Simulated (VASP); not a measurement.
# YZn (Pm-3m) in VASP: further runs

The runs below take YZn through single point, with r2SCAN.

Everything below comes from runs of VASP 6.6.1. Logs are shortened: lines on timing, memory, paths and dates and some standing lists are left out, and cuts for length are marked.

### 1 The cell of the first run

It takes space group Pm-3m (No. 221, cubic). The conventional cell has a = 3.416 Å, b = 3.416 Å, c = 3.416 Å, α = 90.00°, β = 90.00°, γ = 90.00°. Y (site symmetry m-3m) has 8 Zn at 2.96 Å and 6 Y at 3.42 Å within 3.9 Å. Zn (site symmetry m-3m) has 8 Y at 2.96 Å and 6 Zn at 3.42 Å within 3.9 Å.

### 2 Single point, r2SCAN (19.93 Å³/atom)

POSCAR reads:

```
YZn
1.0
    3.4158805020      0.0000000000      0.0000000000
    0.0000000000      3.4158805020      0.0000000000
    0.0000000000      0.0000000000      3.4158805020
Y Zn
1 1
Direct
    0.0000000000      0.0000000000      0.0000000000
    0.5000000000      0.5000000000      0.5000000000
```

INCAR.step1 reads:

```
ALGO = Normal
EDIFF = 1E-5
ENCUT = 550
GGA = PE
GGA_COMPAT = F
ISMEAR = 0
LASPH = T
LCHARG = F
LREAL = F
LWAVE = T
NBANDS = 18
NELM = 120
PREC = Accurate
SIGMA = 0.1
```

INCAR.step2 reads:

```
ALGO = Normal
EDIFF = 1E-6
ENCUT = 550
GGA_COMPAT = F
ISIF = 2
ISMEAR = 0
ISTART = 1
LASPH = T
LCHARG = T
LELF = T
LMIXTAU = T
LREAL = F
LVHAR = T
LWAVE = F
METAGGA = R2SCAN
NBANDS = 18
NELM = 120
PREC = Accurate
SIGMA = 0.1
```

KPOINTS reads:

```
k-points
0
Gamma
  12 12 12
```

Potentials or basis: VASP PAW PBE potentials, release 64 (Y_sv, Zn).

Command:

```
> cat potpaw_PBE.64/Y_sv/POTCAR potpaw_PBE.64/Zn/POTCAR > POTCAR
> cp INCAR.step1 INCAR
> mpirun -np 1 vasp_std > vasp.out
> cp INCAR.step2 INCAR
> mpirun -np 1 vasp_std > vasp.out
```

OUTCAR:

```text
EDIFF = 1E-6
   ENCUT = 550
   ISIF = 2
   ISMEAR = 0
   ISTART = 1
   LASPH = T
   LREAL = F
   METAGGA = R2SCAN
   NELM = 120
   PREC = Accurate

 ion  position               nearest neighbor table
   1  0.000  0.000  0.000-   2 2.96   2 2.96   2 2.96   2 2.96   2 2.96   2 2.96   2 2.96   2 2.96

   2  0.500  0.500  0.500-   1 2.96   1 2.96   1 2.96   1 2.96   1 2.96   1 2.96   1 2.96   1 2.96

  LATTYP: Found a simple cubic cell.
 ALAT       =     3.4158805020

  Lattice vectors:

 A1 = (   3.4158805020,   0.0000000000,   0.0000000000)
 A2 = (   0.0000000000,   3.4158805020,   0.0000000000)
 A3 = (   0.0000000000,   0.0000000000,   3.4158805020)

Analysis of symmetry for initial positions (statically):
=====================================================================
 Subroutine PRICEL returns:
 Original cell was already a primitive cell.

 Routine SETGRP: Setting up the symmetry group for a
 simple cubic supercell.

 Subroutine GETGRP returns: Found 48 space group operations
 (whereof 48 operations were pure point group operations)
 out of a pool of 48 trial point group operations.

The static configuration has the point symmetry O_h .

Analysis of symmetry for dynamics (positions and initial velocities):
=====================================================================
 Subroutine PRICEL returns:
 Original cell was already a primitive cell.

 Routine SETGRP: Setting up the symmetry group for a
 simple cubic supercell.

 Subroutine GETGRP returns: Found 48 space group operations
 (whereof 48 operations were pure point group operations)
 out of a pool of 48 trial point group operations.

The dynamic configuration has the point symmetry O_h .

 Subroutine INISYM returns: Found 48 space group operations
 (whereof 48 operations are pure point group operations),
 and found     1 'primitive' translations

----------------------------------------------------------------------------------------

                                     Primitive cell

  volume of cell :      39.8573

  direct lattice vectors                    reciprocal lattice vectors
     3.415880502  0.000000000  0.000000000     0.292750288  0.000000000  0.000000000
     0.000000000  3.415880502  0.000000000     0.000000000  0.292750288  0.000000000
     0.000000000  0.000000000  3.415880502     0.000000000  0.000000000  0.292750288

  length of vectors
     3.415880502  3.415880502  3.415880502     0.292750288  0.292750288  0.292750288

  position of ions in fractional coordinates (direct lattice)
     0.000000000  0.000000000  0.000000000
     0.500000000  0.500000000  0.500000000

  ion indices of the primitive-cell ions
   primitive index   ion index
                 1           1
                 2           2

----------------------------------------------------------------------------------------

 KPOINTS: k-points

Automatic generation of k-mesh.
 Grid dimensions read from file:
 generate k-points for:   12   12   12

 Generating k-lattice:

  Cartesian coordinates                     Fractional coordinates (reciprocal lattice)
     0.024395857  0.000000000  0.000000000     0.083333333  0.000000000  0.000000000
     0.000000000  0.024395857  0.000000000     0.000000000  0.083333333  0.000000000
     0.000000000  0.000000000  0.024395857     0.000000000  0.000000000  0.083333333

  Length of vectors
     0.024395857  0.024395857  0.024395857

  Shift w.r.t. Gamma in fractional coordinates (k-lattice)
     0.000000000  0.000000000  0.000000000

 Subroutine IBZKPT returns following result:
 ===========================================

 Found     84 irreducible k-points:

 Following reciprocal coordinates:
            Coordinates               Weight
  0.000000  0.000000  0.000000      1.000000
  0.083333  0.000000  0.000000      6.000000
  0.166667  0.000000  0.000000      6.000000
  0.250000  0.000000  0.000000      6.000000
  0.333333  0.000000  0.000000      6.000000
  0.416667  0.000000  0.000000      6.000000
[... 16 lines left out ...]
  0.333333  0.333333  0.000000     12.000000
  0.416667  0.333333  0.000000     24.000000
 [... further k-points ...]
   k-points           NKPTS =     84   k-points in BZ     NKDIM =     84   number of bands    NBANDS=     18
   number of dos      NEDOS =    301   number of ions     NIONS =      2
   total plane-waves  NPLWV =  21952
   dimension x,y,z NGX =    28 NGY =   28 NGZ =   28
   dimension x,y,z NGXF=    56 NGYF=   56 NGZF=   56
   ions per type =               1   1
   NGX,Y,Z   is equivalent  to a cutoff of  13.63, 13.63, 13.63 a.u.
   NGXF,Y,Z  is equivalent  to a cutoff of  27.25, 27.25, 27.25 a.u.
 SYSTEM =  unknown system
   PREC   = accura    normal or accurate (medium, high low for compatibility)
   ISTART =      1    job   : 0-new  1-cont  2-samecut
   ICHARG =      0    charge: 1-file 2-atom 10-const
   ISPIN  =      1    spin polarized calculation?
   LNONCOLLINEAR =      F non collinear calculations
   LSORBIT =      F    spin-orbit coupling
   LASPH  =      T    aspherical Exc in radial PAW
   ENCUT  =  550.0 eV  40.42 Ry    6.36 a.u.   6.53  6.53  6.53*2*pi/ulx,y,z
   NELM   =    120;   NELMIN=  2; NELMDL=  0     # of ELM steps
   EDIFF  = 0.1E-05   stopping-criterion for ELM
   LREAL  =      F    real-space projection
   EDIFFG = 0.1E-04   stopping-criterion for IOM
   NSW    =      0    number of steps for IOM
   IBRION =     -1    ionic relax: 0-MD 1-quasi-New 2-CG
   NFREE  =      0    steps in history (QN), initial steepest desc. (CG)
   ISIF   =      2    stress and relaxation
   ISYM   =      2    0-nonsym 1-usesym 2-fastsym
   POTIM  = 0.5000    time-step for ionic-motion
   TEBEG  =    0.0;   TEEND  =   0.0 temperature during run
   PSTRESS=    0.0 pullay stress
   NELECT =      23.0000    total number of electrons
   NUPDOWN=      -1.0000    fix difference up-down
   EMIN   =  10.00;   EMAX   =-10.00  energy-range for DOS
   EFERMI =   0.00;   METHOD = LEGACY
   ISMEAR =     0;   SIGMA  =   0.10  broadening in eV -4-tet -1-fermi 0-gaus
   EFERMI_NEDOS =   21; number of points for ismear=-14 and -15
   IALGO  =     38    algorithm
   IMIX   =      4    mixing-type and parameters
     AMIX     =   0.40;   BMIX     =  1.00
     AMIX_MAG =   1.60;   BMIX_MAG =  1.00
  volume/ion in A,a.u.               =      19.93       134.49
  Fermi-wavevector in a.u.,A,eV,Ry     =   1.362955  2.575611 25.274804  1.857646
  Thomas-Fermi vector in A             =   2.489400
   LORBIT       =      0    0 simple, 1 ext, 2 COOP (PROOUT), +10 PAW based schemes
   METAGGA = R2SCAN    functional components
   LHFCALC =     F    Hartree Fock is set to
   AEXX    =    0.0000 exact exchange contribution
   IVDW    =     0    specifies the selected vdW correction
   LEPSILON=     F    determine dielectric tensor
   LRPA    =     F    only Hartree local field effects (RPA)
 non-spin polarized calculation
 Gauss-broadening in eV      SIGMA  =   0.10
  energy-cutoff  :      550.00
  volume of cell :       39.86
 maximum number of plane-waves:      1189
 NGX is ok and might be reduce to    28
   NGX = 13   NGY = 13   NGZ = 13

 number of electron      22.9999991 magnetization

 Free energy of the ion-electron system (eV)
  ---------------------------------------------------
  ext. energy  EPLUGINS =         0.00000000
  ---------------------------------------------------
  free energy    TOTEN  =       -29.83001610 eV

  energy without entropy =      -29.82100361  energy(sigma->0) =      -29.82550985

 E-fermi :   3.9584     XC(G=0): -11.8274

 val. band max:        3.9511088435   @ k =   0.0833   0.0833   0.0000
 cond. band min:       3.9712131817   @ k =   0.1667   0.1667   0.0833
 fundamental gap:      0.0201043382
 Fermi energy:         3.9583951593

 k-point     1 :       0.0000    0.0000    0.0000
  band No.  band energies     occupation
      1     -40.0015      2.00000
      2     -19.1657      2.00000
      3     -19.1657      2.00000
      4     -19.1657      2.00000
      5      -3.9415      2.00000
      6      -3.7232      2.00000
[... 10 lines left out ...]
     17       9.3997      0.00000
     18       9.3997      0.00000

 k-point     2 :       0.0833    0.0000    0.0000
  band No.  band energies     occupation
      1     -39.9985      2.00000
      2     -19.2045      2.00000
      3     -19.1624      2.00000
      4     -19.1624      2.00000
      5      -3.8194      2.00000
      6      -3.7165      2.00000
[... 10 lines left out ...]
     17      10.3451      0.00000
     18      10.3451      0.00000

 k-point     3 :       0.1667    0.0000    0.0000
  band No.  band energies     occupation
      1     -39.9903      2.00000
      2     -19.3092      2.00000
      3     -19.1535      2.00000
      4     -19.1535      2.00000
      5      -3.6979      2.00000
      6      -3.6606      2.00000
[... 10 lines left out ...]
     17      11.4512      0.00000
     18      11.4512      0.00000

 k-point     4 :       0.2500    0.0000    0.0000
  band No.  band energies     occupation
      1     -39.9791      2.00000
      2     -19.4486      2.00000
      3     -19.1413      2.00000
      4     -19.1413      2.00000
      5      -3.6726      2.00000
      6      -3.5929      2.00000
[... 375 lines left out ...]
      4     -19.0902      2.00000
      5      -3.6164      2.00000
      6      -3.5809      2.00000
[... 10 lines left out ...]
     17      12.8684      0.00000
     18      13.1860      0.00000

 k-point    23 :       0.3333    0.3333    0.0000
  band No.  band energies     occupation
      1     -39.9355      2.00000
      2     -19.5285      2.00000
      3     -19.5067      2.00000
      4     -19.0900      2.00000
      5      -3.6326      2.00000
      6      -3.5963      2.00000
[... 10 lines left out ...]
     17      11.4871      0.00000
     18      13.6883      0.00000

 k-point    24 :       0.4167    0.3333    0.0000
  band No.  band energies     occupation
      1     -39.9276      2.00000
      2     -19.6086      2.00000
      3     -19.5008      2.00000
      4     -19.0804      2.00000
      5      -3.6404      2.00000
      6      -3.6234      2.00000
[... 10 lines left out ...]
     17      11.9179      0.00000
     18      13.1816      0.00000

 [... further k-points ...]

------------------------ aborting loop because EDIFF is reached ----------------------------------------

  FORCE on cell =-STRESS in cart. coord.  units (eV):
  Direction    XX          YY          ZZ          XY          YZ          ZX
  --------------------------------------------------------------------------------------
  -------------------------------------------------------------------------------------
  Total        2.6972989      2.6972989      2.6972989     -0.0000000     -0.0000000      0.0000000
  in kB      108.4255521    108.4255521    108.4255521     -0.0000000     -0.0000000      0.0000000
  external PRESSURE =     108.4255521 kB  Pullay stress =       0.0000000 kB

 VOLUME and BASIS-vectors are now :
 -----------------------------------------------------------------------------
  energy-cutoff  :      550.00
  volume of cell :       39.86
      direct lattice vectors                 reciprocal lattice vectors
     3.415880502  0.000000000  0.000000000     0.292750288  0.000000000  0.000000000
     0.000000000  3.415880502  0.000000000     0.000000000  0.292750288  0.000000000
     0.000000000  0.000000000  3.415880502     0.000000000  0.000000000  0.292750288

 POSITION                                       TOTAL-FORCE (eV/Angst)
 -----------------------------------------------------------------------------------
      0.00000      0.00000      0.00000         0.000000      0.000000      0.000000
      1.70794      1.70794      1.70794         0.000000      0.000000      0.000000
 -----------------------------------------------------------------------------------
    total drift:                                0.000000      0.000000      0.000000

  FREE ENERGIE OF THE ION-ELECTRON SYSTEM (eV)
  ---------------------------------------------------
  free  energy   TOTEN  =       -29.8300160989 eV

  energy  without entropy=      -29.8210036077  energy(sigma->0) =      -29.82550985
```

It took 2.8 min on 1 thread of AMD EPYC 9R14 (Zen 4), shared host; peak memory 0.21 GiB.

Results:

```yaml
Free_energy: -29.8300 eV
Pressure: 10.8 GPa
Band_gap_on_the_k_mesh: zero (an odd number of electrons rules out a gap without spin polarisation)
```

Caveat: the cell stands under pressure; the PAW data sets were made with another functional, which shifts forces and pressure a little.

### 3 Single point, r2SCAN (20.61 Å³/atom)

This run uses another cell than the first one, of 20.61 Å³/atom.

POSCAR reads:

```
YZn
1.0
    3.4542643946      0.0000000000      0.0000000000
    0.0000000000      3.4542643946      0.0000000000
    0.0000000000      0.0000000000      3.4542643946
Y Zn
1 1
Direct
    0.0000000000      0.0000000000      0.0000000000
    0.5000000000      0.5000000000      0.5000000000
```

INCAR.step1 reads:

```
PREC = Accurate
ENCUT = 550
ISMEAR = 0
SIGMA = 0.1
LREAL = F
LASPH = T
NELM = 120
NBANDS = 18
GGA = PE
ALGO = Normal
EDIFF = 1E-5
LWAVE = T
LCHARG = F
GGA_COMPAT = F
```

INCAR.step2 reads:

```
PREC = Accurate
ENCUT = 550
EDIFF = 1E-6
ISMEAR = 0
SIGMA = 0.1
LREAL = F
LASPH = T
NELM = 120
ALGO = Normal
ISIF = 2
LWAVE = F
LCHARG = F
METAGGA = R2SCAN
LMIXTAU = T
NBANDS = 18
ISTART = 1
GGA_COMPAT = F
```

KPOINTS reads:

```
Automatic mesh
0
Gamma
  12 12 12
```

Potentials or basis: VASP PAW PBE potentials, release 64 (Y_sv, Zn).

Command:

```
> cat potpaw_PBE.64/Y_sv/POTCAR potpaw_PBE.64/Zn/POTCAR > POTCAR
> cp INCAR.step1 INCAR
> mpirun -np 1 vasp_std > vasp.out
> cp INCAR.step2 INCAR
> mpirun -np 1 vasp_std > vasp.out
```

Run time: 2.8 min. Hardware: 1 thread of AMD EPYC 9R14 (Zen 4), shared host; peak memory 0.21 GiB.

It converged, with:

```
Free energy            : -29.9077 eV
Pressure               : 7.6 GPa
Band gap on the k mesh : zero (an odd number of electrons rules out a gap without spin polarisation)
```

Levels at points of the mesh, in eV from the Fermi level:
| k point | band 8 | band 9 | band 10 | band 11 | band 12 | band 13 | band 14 | band 15 | band 16 | band 17 |
| --- | --- | --- | --- | --- | --- | --- | --- | --- | --- | --- |
| (0.00, 0.00, 0.00) | -7.30 | -7.30 | -7.30 | 0.02 | 0.02 | 5.01 | 5.01 | 5.01 | 5.29 | 5.29 |
| (0.50, 0.00, 0.00) | -7.34 | -7.28 | -4.39 | -3.69 | 0.56 | 1.62 | 1.62 | 5.15 | 6.57 | 8.25 |
| (0.50, 0.50, 0.00) | -7.42 | -7.15 | -4.38 | -0.25 | -0.25 | 0.46 | 3.26 | 3.26 | 6.49 | 7.59 |
| (0.50, 0.50, 0.50) | -7.14 | -7.14 | -2.33 | -2.33 | -2.33 | -0.18 | 6.13 | 6.13 | 6.13 | 6.65 |

Caveat: the cell stands under pressure; the PAW data sets were made with another functional, which shifts forces and pressure a little.
